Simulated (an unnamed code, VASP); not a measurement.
# Cross-check of NiI2 between VASP and the unnamed code, part 2 of 3

Wanted: the spread between two codes on one cell, functional and k mesh. The cell is taken from a series of VASP runs on this material, whose earlier steps may have relaxed, scaled or displaced it; both programs get it as it stands.

VASP 6.6.1 and the unnamed code.

So far: The structure; the unnamed code: band structure, r2SCAN.

## 3. VASP: band structure, r2SCAN

Level of this step: r2SCAN, spin-polarised from an antiferromagnetic start; plane waves and PAW (I, Ni) (VASP).

The same cell, functional, mesh and smearing now go to VASP, with its own data sets and cutoff.

Lines of VASP's logs that name or quote its potential files are left out.

Contents of INCAR:

```
SYSTEM = NiI2
PREC = Accurate
ENCUT = 350
EDIFF = 1E-06
NELM = 100
ISMEAR = 0
SIGMA = 0.03
LREAL = .FALSE.
ALGO = Normal
METAGGA = R2SCAN
LASPH = .TRUE.
NBANDS = 43
ISPIN = 2
MAGMOM = 0 0 0 0 1 -1
LMAXMIX = 4
LORBIT = 11
LWAVE = .FALSE.
LCHARG = .FALSE.
KPAR = 8
```

Contents of POSCAR:

```
NiI2
1.0
    1.9640000463      1.1339159554      6.6028330000
   -1.9640000463      1.1339159554      6.6028330000
    0.0000000000     -4.5356638218     13.2056660000
I Ni
4 2
Direct
    0.7395384500      0.7395384500      0.3697692250
    0.7395384500      0.7395384500      0.8697692250
    0.2604615500      0.2604615500      0.1302307750
    0.2604615500      0.2604615500      0.6302307750
    0.0000000000      0.0000000000      0.0000000000
    0.0000000000      0.0000000000      0.5000000000
```

Contents of KPOINTS:

```
Automatic mesh
0
Gamma
6 6 4
0 0 0
```

Contents of KPOINTS_OPT:

```
Line mode
8
Line-mode
Reciprocal
  0.00000000   0.00000000   0.00000000 GAMMA
  0.50000000   0.50000000   0.00000000 Y

  0.50000000   0.50000000   0.00000000 Y
 -0.25562949  -0.25562949  -1.79543934 F

 -0.25562949  -0.25562949  -1.79543934 F
  0.50000000   0.50000000   0.50000000 L

  0.50000000   0.50000000   0.50000000 L
  0.73525411   0.26474589   0.50000000 I

  0.26474589  -0.26474589   0.50000000 I1
  0.00000000   0.00000000   0.50000000 Z

  0.00000000   0.00000000   0.50000000 Z
  1.25562949   1.25562949   2.79543934 F1

  0.50000000   0.50000000   0.00000000 Y
  0.65683607   0.34316393   0.00000000 X1

  0.34316393  -0.34316393   0.00000000 X
  0.00000000   0.00000000   0.00000000 GAMMA

  0.00000000   0.00000000   0.00000000 GAMMA
  0.50000000   0.00000000   0.00000000 N

  0.50000000   0.00000000   0.50000000 M
  0.00000000   0.00000000   0.00000000 GAMMA
```

Potentials, in the order of the species: I and Ni (PBE family, release 64).

On the command line:

```console
$ mpirun -np 8 vasp_std
```

Numbers of over 12 decimals in the logs are rounded to 6 here.

What it wrote:

```text
[banner, memory and clock lines left out]
running    8 mpi-ranks, on    1 nodes
 distrk:  each k-point on    1 cores,    8 groups
 distr:  one band on    1 cores,    1 groups

 POSCAR found type information on POSCAR I Ni
 POSCAR found :  2 types and       6 ions
|                                                                             |
|           W    W    AA    RRRRR   N    N  II  N    N   GGGG   !!!           |
|           W    W   A  A   R    R  NN   N  II  NN   N  G    G  !!!           |
|           W    W  A    A  R    R  N N  N  II  N N  N  G       !!!           |
|           W WW W  AAAAAA  RRRRR   N  N N  II  N  N N  G  GGG   !            |
|           WW  WW  A    A  R   R   N   NN  II  N   NN  G    G                |
|           W    W  A    A  R    R  N    N  II  N    N   GGGG   !!!           |
|                                                                             |
|     For optimal performance we recommend to set                             |
|       NCORE = 2 up to number-of-cores-per-socket                            |
|     NCORE specifies how many cores store one orbital (NPAR=cpu/NCORE).      |
|     This setting can greatly improve the performance of VASP for DFT.       |
|     The default, NCORE=1 might be grossly inefficient on modern             |
|     multi-core architectures or massively parallel machines. Do your        |
|     Unfortunately you need to use the default for GW and RPA                |
|     calculations (for HF NCORE is supported but not extensively tested      |
|     yet).                                                                   |
|                                                                             |

|                                                                             |
|               ----> ADVICE to this user running VASP <----                  |
|                                                                             |
|     You enforced a specific xc type in the INCAR file but a different       |
|     [... a line on the potential file left out ...]
|     I HOPE YOU KNOW WHAT YOU ARE DOING!                                     |
|                                                                             |

 LDA part: xc-table for (None), standard interpolation
 POSCAR, INCAR and KPOINTS ok, starting setup
 FFT: planning ... GRIDC
 FFT: planning ... GRID_SOFT
 FFT: planning ... GRID
 WAVECAR not read
 entering main loop
       N       E                     dE             d eps       ncg     rms          rms(c)
DAV:   1     0.177224380200E+03    0.17722E+03   -0.14562E+04  8084   0.758E+02
DAV:   2    -0.103177214898E+03   -0.28040E+03   -0.25711E+03  8844   0.203E+02
DAV:   3    -0.130958195427E+03   -0.27781E+02   -0.26917E+02  9907   0.746E+01
DAV:   4    -0.131765935509E+03   -0.80774E+00   -0.80612E+00 10026   0.136E+01
DAV:   5    -0.131790111935E+03   -0.24176E-01   -0.24174E-01 11161   0.239E+00    0.179E+01
DAV:   6    -0.125755036798E+03    0.60351E+01   -0.30788E+01 10181   0.807E+01    0.258E+01
DAV:   7    -0.123660134466E+03    0.20949E+01   -0.66008E+00 10645   0.474E+01    0.851E+00
DAV:   8    -0.124005016744E+03   -0.34488E+00   -0.12433E+00 10783   0.130E+01    0.499E+00
DAV:   9    -0.123949537943E+03    0.55479E-01   -0.21513E-01 10886   0.104E+01    0.136E+00
DAV:  10    -0.123961235255E+03   -0.11697E-01   -0.65078E-02 12010   0.280E+00    0.808E-01
DAV:  11    -0.123962207994E+03   -0.97274E-03   -0.13391E-02 10203   0.154E+00    0.250E-01
DAV:  12    -0.123962589296E+03   -0.38130E-03   -0.87882E-04 11173   0.193E-01    0.993E-02
DAV:  13    -0.123962651265E+03   -0.61969E-04   -0.11261E-04 10209   0.747E-02    0.455E-02
DAV:  14    -0.123962659370E+03   -0.81053E-05   -0.26694E-05 10575   0.550E-02    0.206E-02
DAV:  15    -0.123962664212E+03   -0.48420E-05   -0.77851E-06  9104   0.304E-02    0.162E-02
DAV:  16    -0.123962663791E+03    0.42073E-06   -0.16502E-06  6952   0.105E-02
   1 F= -.12396266E+03 E0= -.12396266E+03  d E =-.357573E-24  mag=     0.0000
 Start KPOINTS_OPT (optional k-point list driver)
k-point batch [1-47\80]
       N       E                     dE             ncg
DAV:   1     0.149937773029E+05   -0.89113E+04     8084
DAV:   2     0.160383029573E+04   -0.13390E+05     8833
DAV:   3     0.218034791038E+03   -0.13858E+04     9826
DAV:   4     0.177236203179E+03   -0.40799E+02    10170
DAV:   5     0.176084819459E+03   -0.11514E+01    11539
DAV:   6     0.176071177480E+03   -0.13642E-01    10366
DAV:   7     0.176070725713E+03   -0.45177E-03    12036
DAV:   8     0.176070723327E+03   -0.23861E-05     7384
DAV:   9     0.176070722944E+03   -0.38314E-06     6602
k-point batch [48-80\80]
       N       E                     dE             ncg
DAV:   1     0.187502404579E+05   -0.10815E+05     5676
DAV:   2     0.946607983904E+04   -0.92842E+04     6284
DAV:   3     0.852263549798E+04   -0.94344E+03     6914
DAV:   4     0.849512734334E+04   -0.27508E+02     7002
DAV:   5     0.849430924173E+04   -0.81810E+00     8006
DAV:   6     0.849429851946E+04   -0.10722E-01     7070
DAV:   7     0.849429809694E+04   -0.42252E-03     8402
DAV:   8     0.849429809496E+04   -0.19747E-05     4973
DAV:   9     0.849429809470E+04   -0.25912E-06     4555
```

Parts of OUTCAR (step 3):

```text
ion  position               nearest neighbor table
   1  0.740  0.740  0.370-   6 2.69   6 2.69   5 2.69
   2  0.740  0.740  0.870-   5 2.69   5 2.69   6 2.69
   3  0.260  0.260  0.130-   5 2.69   5 2.69   6 2.69
   4  0.260  0.260  0.630-   6 2.69   6 2.69   5 2.69
   5  0.000  0.000  0.000-   2 2.69   2 2.69   3 2.69   3 2.69   1 2.69   4 2.69
   6  0.000  0.000  0.500-   1 2.69   1 2.69   4 2.69   4 2.69   2 2.69   3 2.69

  LATTYP: Found a base centered monoclinic cell.
 ALAT       =    13.3989804119
 B/A-ratio  =     0.2931566412
 C/A-ratio  =     0.5077621971
 COS(beta)  =    -0.1692540657

 Subroutine GETGRP returns: Found  4 space group operations
 (whereof  4 operations were pure point group operations)

The static configuration has the point symmetry C_2h.

 Found     47 irreducible k-points:

   k-points           NKPTS =     47   k-points in BZ     NKDIM =     47   number of bands    NBANDS=     43

   dimension x,y,z NGX =    48 NGY =   48 NGZ =   90
   dimension x,y,z NGXF=    96 NGYF=   96 NGZF=  180

   ENCUT  =  350.0 eV  25.72 Ry    5.07 a.u.  10.65 10.65 21.30*2*pi/ulx,y,z

   NELECT =      48.0000    total number of electrons

 k-points in reciprocal lattice and weights: Automatic mesh
   0.00000000  0.00000000  0.00000000       0.007
   0.16666667 -0.00000000 -0.00000000       0.028
   0.33333333  0.00000000  0.00000000       0.028
   0.50000000 -0.00000000  0.00000000       0.014
   0.16666667  0.16666667  0.00000000       0.014
   0.33333333  0.16666667  0.00000000       0.028
   0.50000000  0.16666667 -0.00000000       0.028
  -0.33333333  0.16666667 -0.00000000       0.028
  -0.16666667  0.16666667  0.00000000       0.014
[...]
-0.33333333  0.33333333  0.50000000       0.014
   0.50000000  0.50000000  0.50000000       0.007

 average (electrostatic) potential at core
       1 -96.1647       2 -96.1647       3 -96.1647       4 -96.1647       5 -92.5542
       6 -92.5542

 E-fermi :   4.5825

 spin component 1
 k-point     1 :       0.0000    0.0000    0.0000
  band No.  band energies     occupation
    ...
     20       3.6988      1.00000
     21       3.7041      1.00000
     22       3.8787      1.00000
     23       3.9442      1.00000
     24       4.2357      1.00000
     25       5.8465      0.00000
     26       5.9307      0.00000
     27       8.1886      0.00000
     28       9.0682      0.00000
     29       9.3415      0.00000
    ...

 k-point     2 :       0.1667   -0.0000   -0.0000
  band No.  band energies     occupation
    ...
     20       2.9716      1.00000
     21       3.3848      1.00000
     22       3.4639      1.00000
     23       3.8587      1.00000
     24       4.0261      1.00000
     25       5.4880      0.00000
     26       5.8382      0.00000
     27       9.0612      0.00000
     28       9.5024      0.00000
     29      10.2927      0.00000
    ...

 k-point     3 :       0.3333    0.0000    0.0000
  band No.  band energies     occupation
    ...
     20       2.6938      1.00000
     21       2.9095      1.00000
     22       2.9322      1.00000
     23       3.7566      1.00000
     24       4.1168      1.00000
     25       5.5452      0.00000
     26       5.8713      0.00000
     27       8.4462      0.00000
     28       8.5955      0.00000
     29      10.5234      0.00000
    ...

 k-point     4 :       0.5000   -0.0000    0.0000
  band No.  band energies     occupation
    ...
     20       2.4278      1.00000
     21       2.6627      1.00000
     22       2.7402      1.00000
     23       3.9527      1.00000
     24       4.2009      1.00000
     25       5.8356      0.00000
     26       5.9149      0.00000
     27       7.4857      0.00000
     28       8.2046      0.00000
     29       9.8770      0.00000
    ...

 k-point     5 :       0.1667    0.1667    0.0000
  band No.  band energies     occupation
    ...
     20       3.0247      1.00000
     21       3.3533      1.00000
     22       3.3862      1.00000
     23       3.8658      1.00000
     24       4.2382      1.00000
     25       5.5166      0.00000
     26       5.9240      0.00000
     27       8.5061      0.00000
     28       9.4252      0.00000
     29      10.2620      0.00000
    ...

 k-point     6 :       0.3333    0.1667    0.0000
  band No.  band energies     occupation
    ...
     20       2.9024      1.00000
     21       3.1915      1.00000
     22       3.2312      1.00000
     23       3.7259      1.00000
     24       3.9307      1.00000
     25       5.5744      0.00000
     26       5.6822      0.00000
     27       9.3211      0.00000
     28       9.4846      0.00000
     29      10.5493      0.00000
    ...

  Total        2.6406291      2.5318505      4.5048774      0.0000000     -0.0104840      0.0000000
  in kB       23.9764048     22.9887168     40.9034214      0.0000000     -0.0951930      0.0000000
  external PRESSURE =      29.2895143 kB  Pullay stress =       0.0000000 kB

  energy-cutoff  :      350.00
  volume of cell :      176.45
      direct lattice vectors                 reciprocal lattice vectors
     1.964000046  1.133915955  6.602833000     0.254582479  0.146983263  0.050483381
    -1.964000046  1.133915955  6.602833000    -0.254582479  0.146983263  0.050483381
     0.000000000 -4.535663822 13.205666000     0.000000000 -0.146983263  0.025241690

 POSITION                                       TOTAL-FORCE (eV/Angst)
 -----------------------------------------------------------------------------------
      0.00000     -0.00000     14.64915         0.000000     -0.000144      0.758362
      0.00000     -2.26783     21.25198         0.000000     -0.000144      0.758362
      0.00000     -0.00000      5.15935         0.000000      0.000144     -0.758362
      0.00000     -2.26783     11.76219         0.000000      0.000144     -0.758362
      0.00000      0.00000      0.00000        -0.000000     -0.000000     -0.000000
      0.00000     -2.26783      6.60283         0.000000     -0.000000     -0.000000
 -----------------------------------------------------------------------------------
    total drift:                               -0.000000     -0.000000     -0.000000

  FREE ENERGIE OF THE ION-ELECTRON SYSTEM (eV)
  ---------------------------------------------------
  free  energy   TOTEN  =      -123.9626637911 eV

  energy  without entropy=     -123.9626637911  energy(sigma->0) =     -123.96266379

 total charge
# of ion       s       p       d       tot
------------------------------------------
    1        1.514   2.822   0.033   4.369
    2        1.514   2.822   0.033   4.369
    3        1.514   2.822   0.033   4.369
    4        1.514   2.822   0.033   4.369
    5        0.358   0.373   8.216   8.947
    6        0.358   0.373   8.216   8.947
--------------------------------------------------
tot          6.770  12.035  16.564  35.369

 magnetization (x)
# of ion       s       p       d       tot
------------------------------------------
    1       -0.004  -0.069  -0.000  -0.074
    2        0.004   0.069   0.000   0.074
    3        0.004   0.069   0.000   0.074
    4       -0.004  -0.069  -0.000  -0.074
    5        0.002  -0.003   1.355   1.355
    6       -0.002   0.003  -1.355  -1.355
--------------------------------------------------
tot          0.000   0.000   0.000   0.000

[... 1 further part left out ...]
```

The path was typed for another setting of this lattice: F, F1, X, X1 and Y lie outside the first zone, so these labels don't mark the standard points and true extrema may be missed.

## 4. Side by side

Known differences besides the potentials themselves: VASP keeps PBE cores, the unnamed code makes them for the functional; the data sets hold 104 valence electrons in the unnamed code (default PAW (the set named soft_2) files) and 48 in VASP; the cutoff is 500 eV in the unnamed code and 350 eV in VASP; site moments are counted in spheres of each program's own size. Total energies have different zeros and are not compared.

Compared:

```
                                        quantity  unnamed  VASP  difference
                                  pressure (GPa)    3.11   2.93       +0.18
pressure without the unnamed code's Pulay correction (GPa)    3.05   2.93       +0.12
                              moment on Ni5 (μB)    1.38   1.35       +0.03
                              moment on Ni6 (μB)   -1.38  -1.35       -0.03
                               moment on I1 (μB)   -0.07  -0.07       +0.01
                               moment on I2 (μB)    0.07   0.07       -0.01
                               moment on I3 (μB)    0.07   0.07       -0.01
                               moment on I4 (μB)   -0.07  -0.07       +0.01
```

Forces (eV/Å; atoms numbered as in POSCAR):

```
atom       unnamed x, y, z          VASP x, y, z
  I1   0.000, 0.000, 0.770   0.000, 0.000, 0.758
  I2   0.000, 0.000, 0.770   0.000, 0.000, 0.758
  I3  0.000, 0.000, -0.770  0.000, 0.000, -0.758
  I4  0.000, 0.000, -0.770  0.000, 0.000, -0.758
 Ni5   0.000, 0.000, 0.000   0.000, 0.000, 0.000
 Ni6   0.000, 0.000, 0.000   0.000, 0.000, 0.000
```

The forces differ by 5.3 meV/Å r.m.s., which is 1.5 % of the r.m.s. force of 0.36 eV/Å (both taken over all components). The unnamed code's pressure holds a Pulay correction of 0.06 GPa; VASP's holds none.

## 5. The unnamed code: band structure, r2SCAN, DFT+U

A single point gives forces, pressure and levels at one fixed geometry, so differences don't come from the geometry; what else differs is listed under the comparison.

The cell is taken from a series of VASP runs on this material, whose earlier steps may have relaxed, scaled or displaced it; both programs get it as it stands.

Contents of input.yaml:

```yaml
crystal:
  lattice:
    - [1.9640000463, 1.1339159554, 6.602833]
    - [-1.9640000463, 1.1339159554, 6.602833]
    - [0.0, -4.5356638218, 13.205666]
  atoms:
    - { symbol: I, position: [0.73953845, 0.73953845, 0.369769225] }
    - { symbol: I, position: [0.73953845, 0.73953845, 0.869769225] }
    - { symbol: I, position: [0.26046155, 0.26046155, 0.130230775] }
    - { symbol: I, position: [0.26046155, 0.26046155, 0.630230775] }
    - { symbol: Ni, position: [0.0, 0.0, 0.0], spin: 1.0 }
    - { symbol: Ni, position: [0.0, 0.0, 0.5], spin: -1.0 }
hamiltonian:
  xc: r2scan
  pseudopotentials: { kind: paw }
  hubbard: { sites: [{ species: Ni, l: d, u_eff: 3.1 }] }
magnetization:
  spin_polarized: true
kpoints:
  mp_grid: { grid: [6, 6, 4] }
  band_path:
    path:
      - [0.0, 0.0, 0.0]
      - [0.14286, 0.14286, 0.0]
      - [0.35714, 0.35714, 0.0]
      - [0.5, 0.5, 0.0]
      - [0.28411, 0.28411, -0.51298]
      - [-0.03974, -0.03974, -1.28246]
      - [-0.25563, -0.25563, -1.79544]
      - [0.06821, 0.06821, -0.81168]
      - [0.28411, 0.28411, -0.15584]
      - [0.5, 0.5, 0.5]
      - [0.60082, 0.39918, 0.5]
      - [0.66804, 0.33196, 0.5]
      - [0.26475, -0.26475, 0.5]
      - [0.15128, -0.15128, 0.5]
      - [0.03782, -0.03782, 0.5]
      - [0.0, 0.0, 0.5]
      - [0.53813, 0.53813, 1.48376]
      - [1.07625, 1.07625, 2.46752]
      - [0.52241, 0.47759, 0.0]
      - [0.56722, 0.43278, 0.0]
      - [0.63443, 0.36557, 0.0]
      - [0.29414, -0.29414, 0.0]
      - [0.19609, -0.19609, 0.0]
      - [0.04902, -0.04902, 0.0]
      - [0.07143, 0.0, 0.0]
      - [0.28571, 0.0, 0.0]
      - [0.42857, 0.0, 0.0]
      - [0.42857, 0.0, 0.42857]
      - [0.21429, 0.0, 0.21429]
      - [0.0, 0.0, 0.0]
    npoints: 1
scf:
  occupations: { method: gaussian, width: 0.03 }
  n_extra_bands: 12
output:
  forces: true
  stress: true
  eigenvalues: true
```

On the command line:

```console
$ dft run input.yaml --threads 4 --pin off --max-ram 9216MiB --backend cpu --events-out ev --progress --plain --runs-dir out
```

What it wrote:

```text
[...]
I: projections on atomic orbitals take those of the free atom [Kr] 4d10 5s2 5p5, of charge +0.00 (hamiltonian.pseudopotentials.projection_atoms); the dataset's partial waves leave at most 9.4e-6 of an orbital's norm unspanned inside its sphere
[...]
k-point 1 ↑: bands = [... 48 lower, 6.7342, 6.7916, 7.2237, 7.3086, 9.3991, 9.6380, 11.5863, 12.8850, ... 8 higher]
  k-point 2 ↑: bands = [... 48 lower, 6.3182, 6.7648, 7.1378, 7.3165, 9.2861, 9.6253, 12.1191, 12.2421, ... 8 higher]
  k-point 46 ↓: bands = [... 48 lower, 6.2728, 6.3376, 6.6115, 7.4750, 9.2630, 9.7339, 11.9390, 12.0700, ... 8 higher]
Occupation matrices written to <dir>
[key lines of the parts left out:]
SCF converged after 20 iterations
Magnetization: 0.0000 μB (52.0000 up, 52.0000 down)
Free energy (F): -41803.081997 eV
Fermi energy:    8.330821 eV
P = ⅓ Tr σ = 4.4612 GPa (44.612 kbar)
```

It took 52 s on 4 threads of Arm Neoverse V1, shared host; peak memory 1.8 GiB.

[end of part 2 of 3]

[Lines on the potential files, build, host, timing and source positions are cut from VASP's logs without a mark.]

[Logs are printed without paths, hosts, clocks, repeated set-up lines and the standing remarks that a program may print on its own settings, such as how far it seeks lower states.]

[Hosts, paths, dates, database ids (printed as entryN), source tags and the programs' standing remarks are cut or masked in the printed files.]
